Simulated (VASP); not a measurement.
**NiS2 (Vaesite) with r2SCAN: from relaxation to properties**

How well does r2SCAN reproduce what experiment finds for NiS2 (Vaesite)? The cell is relaxed first, and properties follow on it. The steps: first try, full relaxation (r2SCAN), single point with fields (r2SCAN), band structure (r2SCAN), total and projected DOS (r2SCAN), zone-centre phonons (r2SCAN), independent-particle dielectric function (r2SCAN) and band structure (TB-mBJ). Left out of this account: 1 further run (core levels: core levels are not valid at this level). The start is a cell from a database of measured crystal structures.

Method: r2SCAN, spin-polarised from a ferromagnetic start; plane waves and PAW (Ni, S), in the first sound run; inputs show where later runs differ, in VASP 6.6.1.

**Measured values to reproduce.**

“Large Fermi Surface of Heavy Electrons at the Border of Mott Insulating State in NiS2” (2015, arxiv:1509.00397) reports for NiS2, pyrite, by powder X-ray diffraction with Si standard (ground Te-flux-grown stoichiometric crystals, 300 K): lattice constant a (cubic a, powder data) 5.6893 ± 0.0005 Å [from powder data, while the atomic coordinates come from a single crystal; room …].

### 1. Set-up

Before any relaxation, the start is as follows. It takes space group Pa-3 (No. 205, cubic). The conventional cell has a = 5.687 Å, b = 5.687 Å, c = 5.687 Å, α = 90.00°, β = 90.00°, γ = 90.00°. Ni has 6 S at 2.40 Å nearest. Nearest to S lie 1 S at 2.06 Å and 3 Ni at 2.40 Å. Farther neighbours and most contacts between anions are not listed.

As a file:

```xyz
12
Lattice="5.6873 0.0000 0.0000 0.0000 5.6873 0.0000 0.0000 0.0000 5.6873" Properties=species:S:1:pos:R:3 pbc="T T T"
Ni    0.0000    0.0000    0.0000
Ni    2.8436    0.0000    2.8436
Ni    2.8436    2.8436    0.0000
Ni    0.0000    2.8436    2.8436
S     2.2493    2.2493    2.2493
S     0.5943    3.4380    5.0930
S     5.0930    0.5943    3.4380
S     3.4380    5.0930    0.5943
S     3.4380    3.4380    3.4380
S     5.0930    2.2493    0.5943
S     0.5943    5.0930    2.2493
S     2.2493    0.5943    5.0930
```

### 2. First try

This run is made with a changed input; what comes of it follows.

Contents of INCAR:

```
SYSTEM = NiS2
PREC = Accurate
ENCUT = 400
EDIFF = 1E-06
NELM = 62
ISMEAR = 0
SIGMA = 0.05
LREAL = .FALSE.
ALGO = Normal
METAGGA = R2SCAN
LASPH = .TRUE.
NBANDS = 65
ISPIN = 2
MAGMOM = 1 1 1 1 0 0 0 0 0 0 0 0
LMAXMIX = 4
LORBIT = 11
LWAVE = .FALSE.
LCHARG = .FALSE.
KPAR = 8
IBRION = 3
NSW = 30
ISIF = 3
EDIFFG = -0.01
POTIM = 2
```

Contents of POSCAR:

```
NiS2
1.0
    5.6873000000      0.0000000000      0.0000000000
    0.0000000000      5.6873000000      0.0000000000
    0.0000000000      0.0000000000      5.6873000000
Ni S
4 8
Direct
    0.0000000000      0.0000000000      0.0000000000
    0.5000000000      0.0000000000      0.5000000000
    0.5000000000      0.5000000000      0.0000000000
    0.0000000000      0.5000000000      0.5000000000
    0.3955000000      0.3955000000      0.3955000000
    0.1045000000      0.6045000000      0.8955000000
    0.8955000000      0.1045000000      0.6045000000
    0.6045000000      0.8955000000      0.1045000000
    0.6045000000      0.6045000000      0.6045000000
    0.8955000000      0.3955000000      0.1045000000
    0.1045000000      0.8955000000      0.3955000000
    0.3955000000      0.1045000000      0.8955000000
```

Contents of KPOINTS:

```
Automatic mesh
0
Gamma
4 4 4
0 0 0
```

The projector-augmented-wave data sets are Ni and S (PBE family, release 64).

Run with:

```
$ mpirun -np 8 vasp_std
```

Log:

```text
[banner, memory and clock lines left out]
running    8 mpi-ranks, on    1 nodes
[...]
|                                                                             |
|           W    W    AA    RRRRR   N    N  II  N    N   GGGG   !!!           |
|           W    W   A  A   R    R  NN   N  II  NN   N  G    G  !!!           |
|           W    W  A    A  R    R  N N  N  II  N N  N  G       !!!           |
|           W WW W  AAAAAA  RRRRR   N  N N  II  N  N N  G  GGG   !            |
|           WW  WW  A    A  R   R   N   NN  II  N   NN  G    G                |
|           W    W  A    A  R    R  N    N  II  N    N   GGGG   !!!           |
|                                                                             |
|     For optimal performance we recommend to set                             |
|       NCORE = 2 up to number-of-cores-per-socket                            |
|     NCORE specifies how many cores store one orbital (NPAR=cpu/NCORE).      |
|     This setting can greatly improve the performance of VASP for DFT.       |
|     The default, NCORE=1 might be grossly inefficient on modern             |
|     multi-core architectures or massively parallel machines. Do your        |
|     Unfortunately you need to use the default for GW and RPA                |
|     calculations (for HF NCORE is supported but not extensively tested      |
|     yet).                                                                   |
|                                                                             |

|                                                                             |
|               ----> ADVICE to this user running VASP <----                  |
|                                                                             |
|     You enforced a specific xc type in the INCAR file but a different       |
|     [... a line on the potential file left out ...]
|     I HOPE YOU KNOW WHAT YOU ARE DOING!                                     |
|                                                                             |

 LDA part: xc-table for (None), standard interpolation
 POSCAR, INCAR and KPOINTS ok, starting setup
[...]
entering main loop
       N       E                     dE             d eps       ncg     rms          rms(c)
DAV:   1     0.632517066167E+03    0.63252E+03   -0.31503E+04  2860   0.120E+03
DAV:   2    -0.403158345726E+02   -0.67283E+03   -0.63030E+03  2938   0.324E+02
DAV:   3    -0.131737301723E+03   -0.91421E+02   -0.86557E+02  3371   0.128E+02
DAV:   4    -0.136585832923E+03   -0.48485E+01   -0.47655E+01  3456   0.299E+01
[...]
DAV:  18    -0.116688259242E+03   -0.23459E-05   -0.66540E-05  3429   0.620E-02    0.173E-02
DAV:  19    -0.116688261923E+03   -0.26812E-05   -0.30182E-06  2450   0.242E-02    0.663E-03
DAV:  20    -0.116688261320E+03    0.60263E-06   -0.74121E-07  1893   0.505E-03
   1 F= -.11668826E+03 E0= -.11668531E+03  d E =-.116688E+03  mag=     7.6575
[... from here on, the cycles between the ionic steps are left out ...]
   2 F= -.11637880E+03 E0= -.11637717E+03  d E =0.309466E+00  mag=     7.7493
   3 F= 0.19183295E+02 E0= 0.19186273E+02  d E =0.135562E+03  mag=     0.0002
[...]
DAV:   1     0.206530170668E+04    0.20461E+04   -0.17314E+04  5159   0.552E+01BRMIX: very serious problems
[...]
BRMIX: very serious problems
[...]
BRMIX: very serious problems
[...]
hard stop encountered!  aborting job ...
[...]
|     The electronic self-consistency was not achieved in the given           |
[...]
soft stop encountered!  aborting job ...
   4 F= 0.51606670E+04 E0= 0.51606670E+04  d E =-.228333E-20  mag=    -0.0013
 deleting file STOPCAR
```

Run time: 4.1 min. Hardware: 8 MPI ranks of Intel Xeon 6975P-C (Granite Rapids), shared host; peak memory 3.3 GiB.

The logs omit lines about the potential files and the build; timing stands in the text.

The run was stopped at its time limit, by a STOPCAR file.

By then 3 ionic steps had been finished.

The fault in the input: ionic step far too long (POTIM = 2.0 and IBRION = 3). Lower POTIM, or use IBRION = 2.

### 3. Full relaxation (r2SCAN)

The start need not lie at this functional's minimum. ISIF = 3 frees volume, shape and positions, and EDIFFG sets the threshold on forces and stress at which the search stops.

Changes to INCAR since step 2:

```diff
@@ -4,3 +4,3 @@
 EDIFF = 1E-06
-NELM = 62
+NELM = 100
 ISMEAR = 0
@@ -19,6 +19,5 @@
 KPAR = 8
-IBRION = 3
-NSW = 30
+IBRION = 2
+NSW = 60
 ISIF = 3
 EDIFFG = -0.01
-POTIM = 2
```

POSCAR is that of step 2.

KPOINTS is that of step 2.

Run with:

```
$ mpirun -np 8 vasp_std
```

Log:

```text
[banner, memory and clock lines left out]
running    8 mpi-ranks, on    1 nodes
 distrk:  each k-point on    1 cores,    8 groups
 distr:  one band on    1 cores,    1 groups

 POSCAR found type information on POSCAR NiS
 POSCAR found :  2 types and      12 ions
 [... a notice as in an earlier step ...]

 [... a notice as in an earlier step ...]

 LDA part: xc-table for (None), standard interpolation
 POSCAR, INCAR and KPOINTS ok, starting setup
 FFT: planning ... GRIDC
 FFT: planning ... GRID_SOFT
 FFT: planning ... GRID
 WAVECAR not read
 entering main loop
       N       E                     dE             d eps       ncg     rms          rms(c)
[... 20 cycles as in an earlier step ...]
   1 F= -.11668826E+03 E0= -.11668531E+03  d E =-.116688E+03  mag=     7.6575
 curvature:   0.00 expect dE= 0.000E+00 dE for cont linesearch  0.000E+00
 trial: gam= 0.00000 g(F)=  0.633E-02 g(S)=  0.146E-02 ort = 0.000E+00 (trialstep = 0.100E+01)
 search vector abs. value=  0.779E-02
 bond charge predicted
       N       E                     dE             d eps       ncg     rms          rms(c)
DAV:   1    -0.116696503874E+03   -0.82420E-02   -0.45037E-01  3524   0.446E+00    0.128E+00
DAV:   2    -0.116699040043E+03   -0.25362E-02   -0.14663E-01  3606   0.554E+00    0.155E+00
DAV:   3    -0.116689972444E+03    0.90676E-02   -0.30570E-02  3693   0.302E+00    0.602E-01
DAV:   4    -0.116689761895E+03    0.21055E-03   -0.51736E-03  4215   0.487E-01    0.335E-01
DAV:   5    -0.116689495991E+03    0.26590E-03   -0.13521E-03  3995   0.285E-01    0.119E-01
DAV:   6    -0.116689483638E+03    0.12353E-04   -0.18511E-04  3946   0.925E-02    0.492E-02
DAV:   7    -0.116689481385E+03    0.22527E-05   -0.23886E-05  4018   0.564E-02    0.334E-02
DAV:   8    -0.116689478822E+03    0.25638E-05   -0.13254E-05  4204   0.237E-02    0.221E-02
DAV:   9    -0.116689471758E+03    0.70635E-05   -0.36492E-06  2959   0.251E-02    0.112E-02
DAV:  10    -0.116689473039E+03   -0.12810E-05   -0.19707E-06  1992   0.108E-02    0.573E-03
DAV:  11    -0.116689474025E+03   -0.98608E-06   -0.40755E-07  1760   0.283E-03
   2 F= -.11668947E+03 E0= -.11668678E+03  d E =-.121270E-02  mag=     7.6874
 trial-energy change:   -0.001213  1 .order   -0.001152   -0.007788    0.005484
 step:   0.5934(harm=  0.5868)  dis= 0.00212  next Energy=  -116.690585 (dE=-0.232E-02)
 bond charge predicted
       N       E                     dE             d eps       ncg     rms          rms(c)
DAV:   1    -0.116691757361E+03   -0.22843E-02   -0.74542E-02  3524   0.180E+00    0.522E-01
DAV:   2    -0.116692213393E+03   -0.45603E-03   -0.23762E-02  3606   0.220E+00    0.627E-01
DAV:   3    -0.116690604973E+03    0.16084E-02   -0.49999E-03  3620   0.124E+00    0.234E-01
DAV:   4    -0.116690581668E+03    0.23305E-04   -0.88696E-04  4198   0.207E-01    0.124E-01
DAV:   5    -0.116690565319E+03    0.16349E-04   -0.23612E-04  3914   0.145E-01    0.432E-02
DAV:   6    -0.116690571231E+03   -0.59118E-05   -0.29178E-05  3834   0.326E-02    0.199E-02
DAV:   7    -0.116690569872E+03    0.13591E-05   -0.30467E-06  2867   0.246E-02    0.117E-02
DAV:   8    -0.116690572732E+03   -0.28602E-05   -0.23658E-06  1985   0.109E-02    0.841E-03
DAV:   9    -0.116690574806E+03   -0.20746E-05   -0.98240E-07  1682   0.139E-02    0.422E-03
DAV:  10    -0.116690574692E+03    0.11432E-06   -0.47183E-07  1625   0.795E-03
   3 F= -.11669057E+03 E0= -.11668777E+03  d E =-.231337E-02  mag=     7.6761
 curvature:  -0.29 expect dE=-0.536E-04 dE for cont linesearch -0.148E-06
 trial: gam= 0.03151 g(F)=  0.270E-04 g(S)=  0.156E-03 ort =-0.628E-04 (trialstep = 0.919E+00)
 search vector abs. value=  0.186E-03
 reached required accuracy - stopping structural energy minimisation
```

It took 2.7 min on 8 MPI ranks; peak memory 3.3 GiB; 21 min of CPU time.

[end of part 1 of 8]

[Lines on the potential files, build, host, timing and source positions are cut from VASP's logs without a mark.]

[Logs are printed without paths, hosts, clocks, repeated set-up lines and the standing remarks that a program may print on its own settings, such as how far it seeks lower states.]

[Hosts, paths, dates, database ids (printed as entryN), source tags and the programs' standing remarks are cut or masked in the printed files.]

[A measured line is paired with the nearest computed mode of its activity, which favours agreement.]

[In band tables of VASP the shares of atoms and orbitals are scaled to a sum of 1 inside the atoms' spheres.]
